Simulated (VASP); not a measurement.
# BW2 (I4/mcm) in VASP: notebook

Runs on BW2. Level: PBEsol. Tasks: relaxation of shape and atoms at fixed volume, single point.

All numbers are computed with VASP 6.6.1; they aren't measurements. Logs are shortened: lines on timing, memory, paths and dates and some standing lists are left out, and cuts for length are marked.

### Step 1. The cell of the first run

It takes space group I4/mcm (No. 140, tetragonal). Conventional cell: a = 5.304 Å, b = 5.304 Å, c = 4.555 Å, α = 90.00°, β = 90.00°, γ = 90.00°. Within 3.0 Å of B (site symmetry 422) lie 8 W at 2.28 Å and 2 B at 2.28 Å. W (site symmetry m2m) has 4 B at 2.28 Å and 11 W at 2.54 to 2.90 Å within 3.0 Å.

### Step 2. Relaxation of shape and atoms at fixed volume, PBEsol (10.68 Å³/atom)

Input file INCAR:

```
ALGO = Fast ; EDIFF = 1E-6
EDIFFG = -0.01 ; ENCUT = 600
GGA = PS ; IBRION = 2
ISIF = 4 ; ISMEAR = 0
LASPH = True ; LCHARG = False
LREAL = False ; LWAVE = False
NELM = 100 ; NSW = 50
PREC = Accurate ; SIGMA = 0.1
```

Input file KPOINTS:

```
k-points
0
Gamma
  10 10 10
```

Input file POSCAR:

```
BW2
1.0
   -2.6519237051      2.6519237051      2.2775007306
    2.6519237051     -2.6519237051      2.2775007306
    2.6519237051      2.6519237051     -2.2775007306
B W
2 4
Direct
    0.2500000000      0.2500000000      0.0000000000
    0.7500000000      0.7500000000      0.0000000000
    0.6693248958      0.1693248958      0.8386497915
    0.1693248958      0.3306751042      0.5000000000
    0.3306751042      0.8306751042      0.1613502085
    0.8306751042      0.6693248958      0.5000000000
```

Potentials or basis: VASP PAW PBE potentials, release 64 (B, W_sv).

On the command line:

```sh
$ cat potpaw_PBE.64/B/POTCAR potpaw_PBE.64/W_sv/POTCAR > POTCAR
$ mpirun -np 1 vasp_std > vasp.out
```

OUTCAR:

```text
EDIFF = 1E-6
   EDIFFG = -0.01
   ENCUT = 600
   GGA = PS
   IBRION = 2
   ISIF = 4
   ISMEAR = 0
   LASPH = True
   LREAL = False
   NELM = 100
   NSW = 50
   PREC = Accurate

 ion  position               nearest neighbor table
   1  0.250  0.250  0.000-   5 2.28   3 2.28   4 2.28   4 2.28   6 2.28   6 2.28   5 2.28   3 2.28

   2  0.750  0.750  0.000-   5 2.28   3 2.28   6 2.28   6 2.28   4 2.28   4 2.28   3 2.28   5 2.28

   3  0.669  0.169  0.839-   1 2.28   2 2.28   1 2.28   2 2.28   5 2.54   5 2.58   5 2.58   6 2.79
                             4 2.79   4 2.79   6 2.79   6 2.90   4 2.90   4 2.90   6 2.90
   4  0.169  0.331  0.500-   2 2.28   1 2.28   1 2.28   2 2.28   6 2.54   6 2.58   6 2.58   3 2.79
                             5 2.79   5 2.79   3 2.79   3 2.90   5 2.90   3 2.90   5 2.90
   5  0.331  0.831  0.161-   1 2.28   2 2.28   1 2.28   2 2.28   3 2.54   3 2.58   3 2.58   6 2.79
                             4 2.79   6 2.79   4 2.79   4 2.90   6 2.90   6 2.90   4 2.90
   6  0.831  0.669  0.500-   1 2.28   2 2.28   2 2.28   1 2.28   4 2.54   4 2.58   4 2.58   5 2.79
                             3 2.79   3 2.79   5 2.79   5 2.90   3 2.90   3 2.90   5 2.90

  LATTYP: Found a body centered tetragonal cell.
 ALAT       =     5.3038474102
 C/A-ratio  =     0.8588108045

  Lattice vectors:

 A1 = (  -2.6519237051,   2.6519237051,   2.2775007306)
 A2 = (   2.6519237051,  -2.6519237051,   2.2775007306)
 A3 = (   2.6519237051,   2.6519237051,  -2.2775007306)

Analysis of symmetry for initial positions (statically):
=====================================================================
 Subroutine PRICEL returns:
 Original cell was already a primitive cell.

 Routine SETGRP: Setting up the symmetry group for a
 body centered tetragonal supercell.

 Subroutine GETGRP returns: Found 16 space group operations
 (whereof  8 operations were pure point group operations)
 out of a pool of 16 trial point group operations.

The static configuration has the point symmetry C_4h.
 The point group associated with its full space group is D_4h.

Analysis of symmetry for dynamics (positions and initial velocities):
=====================================================================
 Subroutine PRICEL returns:
 Original cell was already a primitive cell.

 Routine SETGRP: Setting up the symmetry group for a
 body centered tetragonal supercell.

 Subroutine GETGRP returns: Found 16 space group operations
 (whereof  8 operations were pure point group operations)
 out of a pool of 16 trial point group operations.

The dynamic configuration has the point symmetry C_4h.
 The point group associated with its full space group is D_4h.

 Subroutine INISYM returns: Found 16 space group operations
 (whereof  8 operations are pure point group operations),
 and found     1 'primitive' translations

----------------------------------------------------------------------------------------

                                     Primitive cell

  volume of cell :      64.0679

  direct lattice vectors                    reciprocal lattice vectors
    -2.651923705  2.651923705  2.277500731     0.000000000  0.188542377  0.219538898
     2.651923705 -2.651923705  2.277500731     0.188542377  0.000000000  0.219538898
     2.651923705  2.651923705 -2.277500731     0.188542377  0.188542377  0.000000000

  length of vectors
     4.387756631  4.387756631  4.387756631     0.289388244  0.289388244  0.266639187

  position of ions in fractional coordinates (direct lattice)
     0.250000000  0.250000000  0.000000000
     0.750000000  0.750000000  0.000000000
     0.669324896  0.169324896  0.838649792
     0.169324896  0.330675104  0.500000000
     0.330675104  0.830675104  0.161350208
     0.830675104  0.669324896  0.500000000

  ion indices of the primitive-cell ions
   primitive index   ion index
                 1           1
                 2           2
                 3           3
                 4           4
                 5           5
                 6           6

----------------------------------------------------------------------------------------

 KPOINTS: k-points

Automatic generation of k-mesh.
 Grid dimensions read from file:
 generate k-points for:   10   10   10

 Generating k-lattice:

  Cartesian coordinates                     Fractional coordinates (reciprocal lattice)
     0.000000000  0.018854238  0.021953890     0.100000000  0.000000000 -0.000000000
     0.018854238  0.000000000  0.021953890     0.000000000  0.100000000 -0.000000000
     0.018854238  0.018854238  0.000000000     0.000000000  0.000000000  0.100000000

  Length of vectors
     0.028938824  0.028938824  0.026663919

  Shift w.r.t. Gamma in fractional coordinates (k-lattice)
     0.000000000  0.000000000  0.000000000

 Subroutine IBZKPT returns following result:
 ===========================================

 Found    102 irreducible k-points:

 Following reciprocal coordinates:
            Coordinates               Weight
  0.000000  0.000000  0.000000      1.000000
  0.100000  0.000000  0.000000      8.000000
  0.200000  0.000000  0.000000      8.000000
  0.300000  0.000000  0.000000      8.000000
  0.400000  0.000000  0.000000      8.000000
  0.500000  0.000000  0.000000      4.000000
[... 16 lines left out ...]
  0.300000  0.300000  0.000000      8.000000
  0.400000  0.300000  0.000000     16.000000
 [... further k-points ...]
   k-points           NKPTS =    102   k-points in BZ     NKDIM =    102   number of bands    NBANDS=     37
   number of dos      NEDOS =    301   number of ions     NIONS =      6
   total plane-waves  NPLWV =  46656
   dimension x,y,z NGX =    36 NGY =   36 NGZ =   36
   dimension x,y,z NGXF=    72 NGYF=   72 NGZF=   72
   ions per type =               2   4
   NGX,Y,Z   is equivalent  to a cutoff of  13.64, 13.64, 13.64 a.u.
   NGXF,Y,Z  is equivalent  to a cutoff of  27.28, 27.28, 27.28 a.u.
 SYSTEM =  unknown system
   PREC   = accura    normal or accurate (medium, high low for compatibility)
   ISTART =      0    job   : 0-new  1-cont  2-samecut
   ICHARG =      2    charge: 1-file 2-atom 10-const
   ISPIN  =      1    spin polarized calculation?
   LNONCOLLINEAR =      F non collinear calculations
   LSORBIT =      F    spin-orbit coupling
   LASPH  =      T    aspherical Exc in radial PAW
   ENCUT  =  600.0 eV  44.10 Ry    6.64 a.u.   8.76  8.76  8.76*2*pi/ulx,y,z
   NELM   =    100;   NELMIN=  2; NELMDL= -5     # of ELM steps
   EDIFF  = 0.1E-05   stopping-criterion for ELM
   LREAL  =      F    real-space projection
   EDIFFG = -.1E-01   stopping-criterion for IOM
   NSW    =     50    number of steps for IOM
   IBRION =      2    ionic relax: 0-MD 1-quasi-New 2-CG
   NFREE  =      1    steps in history (QN), initial steepest desc. (CG)
   ISIF   =      4    stress and relaxation
   ISYM   =      2    0-nonsym 1-usesym 2-fastsym
   POTIM  = 0.5000    time-step for ionic-motion
   TEBEG  =    0.0;   TEEND  =   0.0 temperature during run
   PSTRESS=    0.0 pullay stress
   NELECT =      62.0000    total number of electrons
   NUPDOWN=      -1.0000    fix difference up-down
   EMIN   =  10.00;   EMAX   =-10.00  energy-range for DOS
   EFERMI =   0.00;   METHOD = LEGACY
   ISMEAR =     0;   SIGMA  =   0.10  broadening in eV -4-tet -1-fermi 0-gaus
   EFERMI_NEDOS =   21; number of points for ismear=-14 and -15
   IALGO  =     68    algorithm
   IMIX   =      4    mixing-type and parameters
     AMIX     =   0.40;   BMIX     =  1.00
     AMIX_MAG =   1.60;   BMIX_MAG =  1.00
  volume/ion in A,a.u.               =      10.68        72.06
  Fermi-wavevector in a.u.,A,eV,Ry     =   1.619292  3.060018 35.675932  2.622107
  Thomas-Fermi vector in A             =   2.713417
   LORBIT       =      0    0 simple, 1 ext, 2 COOP (PROOUT), +10 PAW based schemes
   GGA     = PS    functional components
   LHFCALC =     F    Hartree Fock is set to
   AEXX    =    0.0000 exact exchange contribution
   IVDW    =     0    specifies the selected vdW correction
   LEPSILON=     F    determine dielectric tensor
   LRPA    =     F    only Hartree local field effects (RPA)
 conjugate gradient relaxation of ions
 non-spin polarized calculation
 RMM-DIIS sequential band-by-band and
 Gauss-broadening in eV      SIGMA  =   0.10
  energy-cutoff  :      600.00
  volume of cell :       64.07
 maximum number of plane-waves:      2157
   NGX = 17   NGY = 17   NGZ = 17

--------------------------------------- Ionic step        1  -------------------------------------------

 number of electron      61.9999999 magnetization

 Free energy of the ion-electron system (eV)
  ---------------------------------------------------
  ext. energy  EPLUGINS =         0.00000000
  ---------------------------------------------------
  free energy    TOTEN  =       -69.61441832 eV

  energy without entropy =      -69.59837009  energy(sigma->0) =      -69.60639421

------------------------ aborting loop because EDIFF is reached ----------------------------------------

  FORCE on cell =-STRESS in cart. coord.  units (eV):
  Direction    XX          YY          ZZ          XY          YZ          ZX
  --------------------------------------------------------------------------------------
  -------------------------------------------------------------------------------------
  Total       23.6942169     23.6942169     23.8397426      0.0000000     -0.0000000      0.0000000
  in kB      592.5327721    592.5327721    596.1720042      0.0000000     -0.0000000      0.0000000
  external PRESSURE =     593.7458495 kB  Pullay stress =       0.0000000 kB
[... 65 lines left out ...]
  energy  without entropy=      -69.5985116075  energy(sigma->0) =      -69.60645907

--------------------------------------- Ionic step        3  -------------------------------------------

 number of electron      61.9999998 magnetization

 Free energy of the ion-electron system (eV)
  ---------------------------------------------------
  ext. energy  EPLUGINS =         0.00000000
  ---------------------------------------------------
  free energy    TOTEN  =       -69.61458893 eV

  energy without entropy =      -69.59860346  energy(sigma->0) =      -69.60659619

 E-fermi :  13.3894     XC(G=0): -14.5446

 val. band max:       13.3892026034   @ k =  -0.2000   0.5000   0.2000
 cond. band min:      13.3907746084   @ k =   0.0000   0.0000   0.0000
 fundamental gap:      0.0015720050
 Fermi energy:        13.3893531645

 k-point     1 :       0.0000    0.0000    0.0000
  band No.  band energies     occupation
      1     -60.5763      2.00000
      2     -60.4125      2.00000
      3     -60.2915      2.00000
      4     -60.2915      2.00000
      5     -25.5111      2.00000
      6     -25.3587      2.00000
[... 949 lines left out ...]
     36      16.6734      0.00000
     37      17.2216      0.00000

 [... further k-points ...]

------------------------ aborting loop because EDIFF is reached ----------------------------------------

  FORCE on cell =-STRESS in cart. coord.  units (eV):
  Direction    XX          YY          ZZ          XY          YZ          ZX
  --------------------------------------------------------------------------------------
  -------------------------------------------------------------------------------------
  Total       23.7313349     23.7313349     23.7324640      0.0000000     -0.0000000      0.0000000
  in kB      593.4609992    593.4609992    593.4892355      0.0000000     -0.0000000      0.0000000
  external PRESSURE =     593.4704113 kB  Pullay stress =       0.0000000 kB
[... 21 lines left out ...]
  FREE ENERGIE OF THE ION-ELECTRON SYSTEM (eV)
  ---------------------------------------------------
  free  energy   TOTEN  =       -69.6145889271 eV

  energy  without entropy=      -69.5986034564  energy(sigma->0) =      -69.60659619

 reached required accuracy - stopping structural energy minimisation
```

It took 7 min on 1 thread of Intel Xeon Platinum 8124M at 3.00GHz (Skylake/Cascade Lake), shared host; peak memory 0.38 GiB.

Results:

| Item | Value |
| --- | --- |
| Free energy | -69.6146 eV |
| Energy gained by relaxing | 0.0 meV/atom |
| Ionic steps | 3 |
| Pressure after relaxing | 59.3 GPa |
| Band gap on the k mesh | zero (bands 31 and 32 overlap by 1.32 eV) |

Step by step:
```csv
step,energy change (eV),largest force (eV/Å),pressure (GPa),volume (Å³)
1,0.0000,0.0548,59.37,64.07
2,0.0000,0.0574,59.31,64.07
3,-0.0002,0.0005,59.35,64.07
```

Final structure:
```
B W
1.0
    -2.65142    2.65142    2.27837
     2.65142   -2.65142    2.27837
     2.65142    2.65142   -2.27837
B W
2 4
Direct
  0.25000 0.25000 0.00000
  0.75000 0.75000 0.00000
  0.66915 0.16915 0.83830
  0.16915 0.33085 0.50000
  0.33085 0.83085 0.16170
  0.83085 0.66915 0.50000
```

Caveat: the PAW data sets were made with another functional, which shifts forces and pressure a little; spin-orbit coupling is left out, which moves the levels of the heavy elements.

[end of part 1 of 2]
